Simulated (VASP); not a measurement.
# GaNi (Pm-3m) in VASP: notebook

The runs below take GaNi through single point, with r2SCAN.

Program: VASP 6.6.1. These are calculated values, not measurements. Logs are shortened: lines on timing, memory, paths and dates and some standing lists are left out, and cuts for length are marked.

## (1) The crystal as given

It takes space group Pm-3m (No. 221, cubic). The conventional cell has a = 2.886 Å, b = 2.886 Å, c = 2.886 Å, α = 90.00°, β = 90.00°, γ = 90.00°. Ga (site symmetry m-3m) is surrounded by 8 Ni at 2.50 Å. Around Ni (site symmetry m-3m) lie 8 Ga at 2.50 Å.

## (2) Single point, r2SCAN, collinear spin, twin_end start

Input file POSCAR:

```
GaNi
1.0
    2.8860000000      0.0000000000      0.0000000000
    0.0000000000      2.8860000000      0.0000000000
    0.0000000000      0.0000000000      2.8860000000
Ga Ni
1 1
Direct
    0.0000000000      0.0000000000      0.0000000000
    0.5000000000      0.5000000000      0.5000000000
```

Input file INCAR.step1:

```
PREC = Accurate
ENCUT = 520
ISMEAR = -1
SIGMA = 0.05
LREAL = False
LASPH = True
NELM = 150
ISPIN = 2
MAGMOM = 0.17 1.1
NUPDOWN = 1.3
LMAXMIX = 4
NBANDS = 22
GGA = PE
ALGO = Normal
EDIFF = 1E-4
LWAVE = True
LCHARG = False
```

Input file INCAR.step2:

```
PREC = Accurate
ENCUT = 520
EDIFF = 1E-7
ISMEAR = -1
SIGMA = 0.05
LREAL = False
LASPH = True
NELM = 150
ALGO = Normal
ISIF = 2
LWAVE = False
LCHARG = False
ISPIN = 2
MAGMOM = 0.17 1.1
LORBIT = 11
NUPDOWN = 1.3
LMAXMIX = 4
METAGGA = R2SCAN
LMIXTAU = True
NBANDS = 22
ISTART = 1
```

Input file KPOINTS:

```
regular mesh
0
Gamma
  9 9 9
```

Potentials or basis: VASP PAW PBE potentials, release 64 (Ga_d, Ni).

Launch:

```console
$ cat potpaw_PBE.64/Ga_d/POTCAR potpaw_PBE.64/Ni/POTCAR > POTCAR
$ cp INCAR.step1 INCAR
$ mpirun -np 1 vasp_std > vasp.out
$ cp INCAR.step2 INCAR
$ mpirun -np 1 vasp_std > vasp.out
```

OUTCAR:

```text
PREC = Accurate
   ENCUT = 520
   EDIFF = 1E-7
   ISMEAR = -1
   LREAL = False
   LASPH = True
   NELM = 150
   ISIF = 2
   ISPIN = 2
   LORBIT = 11
   NUPDOWN = 1.3
   METAGGA = R2SCAN
   ISTART = 1

 ion  position               nearest neighbor table
   1  0.000  0.000  0.000-   2 2.50   2 2.50   2 2.50   2 2.50   2 2.50   2 2.50   2 2.50   2 2.50

   2  0.500  0.500  0.500-   1 2.50   1 2.50   1 2.50   1 2.50   1 2.50   1 2.50   1 2.50   1 2.50

  LATTYP: Found a simple cubic cell.
 ALAT       =     2.8860000000

  Lattice vectors:

 A1 = (   2.8860000000,   0.0000000000,   0.0000000000)
 A2 = (   0.0000000000,   2.8860000000,   0.0000000000)
 A3 = (   0.0000000000,   0.0000000000,   2.8860000000)

Analysis of symmetry for initial positions (statically):
=====================================================================
 Subroutine PRICEL returns:
 Original cell was already a primitive cell.

 Routine SETGRP: Setting up the symmetry group for a
 simple cubic supercell.

 Subroutine GETGRP returns: Found 48 space group operations
 (whereof 48 operations were pure point group operations)
 out of a pool of 48 trial point group operations.

The static configuration has the point symmetry O_h .

Analysis of symmetry for dynamics (positions and initial velocities):
=====================================================================
 Subroutine PRICEL returns:
 Original cell was already a primitive cell.

 Routine SETGRP: Setting up the symmetry group for a
 simple cubic supercell.

 Subroutine GETGRP returns: Found 48 space group operations
 (whereof 48 operations were pure point group operations)
 out of a pool of 48 trial point group operations.

The dynamic configuration has the point symmetry O_h .

Analysis of structural, dynamic, and magnetic symmetry:
=====================================================================
 Subroutine PRICEL returns:
 Original cell was already a primitive cell.

 Routine SETGRP: Setting up the symmetry group for a
 simple cubic supercell.

 Subroutine GETGRP returns: Found 48 space group operations
 (whereof 48 operations were pure point group operations)
 out of a pool of 48 trial point group operations.

The overall configuration has the point symmetry O_h .

 Subroutine INISYM returns: Found 48 space group operations
 (whereof 48 operations are pure point group operations),
 and found     1 'primitive' translations

----------------------------------------------------------------------------------------

                                     Primitive cell

  volume of cell :      24.0375

  direct lattice vectors                    reciprocal lattice vectors
     2.886000000  0.000000000  0.000000000     0.346500347  0.000000000  0.000000000
     0.000000000  2.886000000  0.000000000     0.000000000  0.346500347  0.000000000
     0.000000000  0.000000000  2.886000000     0.000000000  0.000000000  0.346500347

  length of vectors
     2.886000000  2.886000000  2.886000000     0.346500347  0.346500347  0.346500347

  position of ions in fractional coordinates (direct lattice)
     0.000000000  0.000000000  0.000000000
     0.500000000  0.500000000  0.500000000

  ion indices of the primitive-cell ions
   primitive index   ion index
                 1           1
                 2           2

----------------------------------------------------------------------------------------

 KPOINTS: regular mesh

Automatic generation of k-mesh.
 Grid dimensions read from file:
 generate k-points for:    9    9    9

 Generating k-lattice:

  Cartesian coordinates                     Fractional coordinates (reciprocal lattice)
     0.038500039  0.000000000  0.000000000     0.111111111  0.000000000  0.000000000
     0.000000000  0.038500039  0.000000000     0.000000000  0.111111111  0.000000000
     0.000000000  0.000000000  0.038500039     0.000000000  0.000000000  0.111111111

  Length of vectors
     0.038500039  0.038500039  0.038500039

  Shift w.r.t. Gamma in fractional coordinates (k-lattice)
     0.000000000  0.000000000  0.000000000

 Subroutine IBZKPT returns following result:
 ===========================================

 Found     35 irreducible k-points:

 Following reciprocal coordinates:
            Coordinates               Weight
  0.000000  0.000000  0.000000      1.000000
  0.111111  0.000000  0.000000      6.000000
  0.222222  0.000000  0.000000      6.000000
  0.333333  0.000000  0.000000      6.000000
  0.444444  0.000000  0.000000      6.000000
  0.111111  0.111111  0.000000     12.000000
[... 16 lines left out ...]
  0.333333  0.333333  0.111111     24.000000
  0.444444  0.333333  0.111111     48.000000
 [... further k-points ...]
   k-points           NKPTS =     35   k-points in BZ     NKDIM =     35   number of bands    NBANDS=     22
   number of dos      NEDOS =    301   number of ions     NIONS =      2
   total plane-waves  NPLWV =  13824
   dimension x,y,z NGX =    24 NGY =   24 NGZ =   24
   dimension x,y,z NGXF=    48 NGYF=   48 NGZF=   48
   ions per type =               1   1
   NGX,Y,Z   is equivalent  to a cutoff of  13.83, 13.83, 13.83 a.u.
   NGXF,Y,Z  is equivalent  to a cutoff of  27.65, 27.65, 27.65 a.u.
 SYSTEM =  unknown system
   PREC   = accura    normal or accurate (medium, high low for compatibility)
   ISTART =      1    job   : 0-new  1-cont  2-samecut
   ICHARG =      0    charge: 1-file 2-atom 10-const
   ISPIN  =      2    spin polarized calculation?
   LNONCOLLINEAR =      F non collinear calculations
   LSORBIT =      F    spin-orbit coupling
   LASPH  =      T    aspherical Exc in radial PAW
   ENCUT  =  520.0 eV  38.22 Ry    6.18 a.u.   5.37  5.37  5.37*2*pi/ulx,y,z
   NELM   =    150;   NELMIN=  2; NELMDL=  0     # of ELM steps
   EDIFF  = 0.1E-06   stopping-criterion for ELM
   LREAL  =      F    real-space projection
   EDIFFG = 0.1E-05   stopping-criterion for IOM
   NSW    =      0    number of steps for IOM
   IBRION =     -1    ionic relax: 0-MD 1-quasi-New 2-CG
   NFREE  =      0    steps in history (QN), initial steepest desc. (CG)
   ISIF   =      2    stress and relaxation
   ISYM   =      2    0-nonsym 1-usesym 2-fastsym
   POTIM  = 0.5000    time-step for ionic-motion
   TEBEG  =    0.0;   TEEND  =   0.0 temperature during run
   PSTRESS=    0.0 pullay stress
   NELECT =      23.0000    total number of electrons
   NUPDOWN=       1.3000    fix difference up-down
   EMIN   =  10.00;   EMAX   =-10.00  energy-range for DOS
   EFERMI =   0.00;   METHOD = LEGACY
   ISMEAR =    -1;   SIGMA  =   0.05  broadening in eV -4-tet -1-fermi 0-gaus
   EFERMI_NEDOS =   21; number of points for ismear=-14 and -15
   IALGO  =     38    algorithm
   IMIX   =      4    mixing-type and parameters
     AMIX     =   0.40;   BMIX     =  1.00
     AMIX_MAG =   1.60;   BMIX_MAG =  1.00
  volume/ion in A,a.u.               =      12.02        81.11
  Fermi-wavevector in a.u.,A,eV,Ry     =   1.613198  3.048503 35.407925  2.602409
  Thomas-Fermi vector in A             =   2.708306
   LORBIT       =     11    0 simple, 1 ext, 2 COOP (PROOUT), +10 PAW based schemes
   METAGGA = R2SCAN    functional components
   LHFCALC =     F    Hartree Fock is set to
   AEXX    =    0.0000 exact exchange contribution
   IVDW    =     0    specifies the selected vdW correction
   LEPSILON=     F    determine dielectric tensor
   LRPA    =     F    only Hartree local field effects (RPA)
 spin polarized calculation
  energy-cutoff  :      520.00
  volume of cell :       24.04
 maximum number of plane-waves:       662
 NGX is ok and might be reduce to    24
   NGX = 11   NGY = 11   NGZ = 11

 number of electron      23.0000030 magnetization       1.3000004

 Free energy of the ion-electron system (eV)
  ---------------------------------------------------
  ext. energy  EPLUGINS =         0.00000000
  ---------------------------------------------------
  free energy    TOTEN  =       -23.37195148 eV

  energy without entropy =      -23.36780539  energy(sigma->0) =      -23.36987843

 E-fermi :   8.4920     XC(G=0): -14.4540

 val. band max:       11.0943869681   @ k =   0.4444   0.4444   0.4444
 cond. band min:       8.6663599711   @ k =   0.4444   0.4444   0.3333
 fundamental gap:     -2.4280269970
 Fermi energy:        11.1397470025

 spin component 1

 k-point     1 :       0.0000    0.0000    0.0000
  band No.  band energies     occupation
      1      -6.2017      1.00000
      2      -6.2017      1.00000
      3      -5.8350      1.00000
      4      -5.8350      1.00000
      5      -5.8350      1.00000
      6      -3.6014      1.00000
[... 14 lines left out ...]
     21      34.9580      0.00000
     22      34.9580      0.00000
[... 552 lines left out ...]
  band No.  band energies     occupation
      1      -6.1274      1.00000
      2      -6.0202      1.00000
      3      -5.9698      1.00000
      4      -5.9391      1.00000
      5      -5.7538      1.00000
      6       1.8303      1.00000
[... 14 lines left out ...]
     21      33.5476      0.00000
     22      35.4162      0.00000

 [... further k-points ...]

 spin component 2

 k-point     1 :       0.0000    0.0000    0.0000
  band No.  band energies     occupation
      1      -6.1233      1.00000
      2      -6.1233      1.00000
      3      -5.7692      1.00000
      4      -5.7692      1.00000
      5      -5.7692      1.00000
      6      -3.2234      1.00000
[... 14 lines left out ...]
     21      35.4470      0.00000
     22      35.4471      0.00000
[... 552 lines left out ...]
  band No.  band energies     occupation
      1      -6.0492      1.00000
      2      -5.9475      1.00000
      3      -5.8982      1.00000
      4      -5.8689      1.00000
      5      -5.6942      1.00000
      6       2.2990      1.00000
[... 14 lines left out ...]
     21      33.9373      0.00000
     22      35.7728      0.00000

 [... further k-points ...]
[... 5 lines left out ...]
  --------------------------------------------------------------------------------------
  -------------------------------------------------------------------------------------
  Total        1.4214421      1.4214421      1.4214421      0.0000000      0.0000000      0.0000000
  in kB       94.7437939     94.7437939     94.7437939      0.0000000      0.0000000      0.0000000
  external PRESSURE =      94.7437939 kB  Pullay stress =       0.0000000 kB

 VOLUME and BASIS-vectors are now :
 -----------------------------------------------------------------------------
  energy-cutoff  :      520.00
  volume of cell :       24.04
      direct lattice vectors                 reciprocal lattice vectors
     2.886000000  0.000000000  0.000000000     0.346500347  0.000000000  0.000000000
     0.000000000  2.886000000  0.000000000     0.000000000  0.346500347  0.000000000
     0.000000000  0.000000000  2.886000000     0.000000000  0.000000000  0.346500347

 POSITION                                       TOTAL-FORCE (eV/Angst)
 -----------------------------------------------------------------------------------
      0.00000      0.00000      0.00000         0.000000      0.000000      0.000000
      1.44300      1.44300      1.44300         0.000000      0.000000      0.000000
 -----------------------------------------------------------------------------------
    total drift:                                0.000000      0.000000     -0.000000

  FREE ENERGIE OF THE ION-ELECTRON SYSTEM (eV)
  ---------------------------------------------------
  free  energy   TOTEN  =       -23.3719514751 eV

  energy  without entropy=      -23.3678053874  energy(sigma->0) =      -23.36987843

 total charge

# of ion       s       p       d       tot
------------------------------------------
    1        0.865   0.876  10.044  11.785
    2        0.455   0.533   8.375   9.364
--------------------------------------------------
tot          1.320   1.409  18.419  21.149

 magnetization (x)

# of ion       s       p       d       tot
------------------------------------------
    1        0.092   0.114   0.012   0.219
    2        0.042   0.065   0.894   1.001
--------------------------------------------------
tot          0.134   0.179   0.907   1.220
```

Wall time 78 s (1 thread of Intel Xeon Platinum 8488C (Sapphire Rapids), shared host); peak memory 0.17 GiB.

Results:

* Free energy: -23.3720 eV
* Pressure: 9.5 GPa
* Net moment: 1.30 μB per cell
* Site moments: Ga +0.22; Ni +1.00 μB
* Valence electrons inside the program's atomic spheres: Ga 11.79; Ni 9.36

Caveat: the PAW data sets were made with another functional, which shifts forces and pressure a little; the total moment is fixed, so each spin has its own Fermi level.

## (3) Single point, r2SCAN, collinear spin, twin_end start

POSCAR is that of step 2.

Input file INCAR.step1:

```
SYSTEM = GaNi
PREC = Accurate
ENCUT = 520
ISMEAR = -1
SIGMA = 0.05
LREAL = .FALSE.
LASPH = .TRUE.
NELM = 150
ISPIN = 2
MAGMOM = 0.27 1.42
NUPDOWN = 1.8
LMAXMIX = 4
NBANDS = 22
GGA = PE
ALGO = Normal
EDIFF = 1E-4
LWAVE = .TRUE.
LCHARG = .FALSE.
```

Input file INCAR.step2:

```
SYSTEM = GaNi
PREC = Accurate
ENCUT = 520
EDIFF = 1E-6
ISMEAR = -1
SIGMA = 0.05
LREAL = .FALSE.
LASPH = .TRUE.
NELM = 150
ALGO = Normal
ISIF = 2
LWAVE = .FALSE.
LCHARG = .TRUE.
ISPIN = 2
MAGMOM = 0.27 1.42
LORBIT = 11
NUPDOWN = 1.8
LMAXMIX = 4
METAGGA = R2SCAN
LMIXTAU = .TRUE.
LELF = .TRUE.
LVHAR = .TRUE.
NBANDS = 22
ISTART = 1
```

Input file KPOINTS:

```
regular mesh
0
G
  9 9 9
  0 0 0
```

Potentials or basis: VASP PAW PBE potentials, release 64 (Ga_d, Ni).

Launch:

```console
$ cat potpaw_PBE.64/Ga_d/POTCAR potpaw_PBE.64/Ni/POTCAR > POTCAR
$ cp INCAR.step1 INCAR
$ mpirun -np 1 vasp_std > vasp.out
$ cp INCAR.step2 INCAR
$ mpirun -np 1 vasp_std > vasp.out
```

Run time: 78 s. Hardware: 1 thread of Intel Xeon Platinum 8488C (Sapphire Rapids), shared host; peak memory 0.18 GiB.

Results (log left out):

```
Free energy                                           : -22.5406 eV
Pressure                                              : 18.6 GPa
Net moment                                            : 1.80 μB per cell
Site moments                                          : Ga +0.34; Ni +1.31 μB
Valence electrons inside the program's atomic spheres : Ga 11.83; Ni 9.32
```

Caveat: the PAW data sets were made with another functional, which shifts forces and pressure a little; the total moment is fixed, so each spin has its own Fermi level.
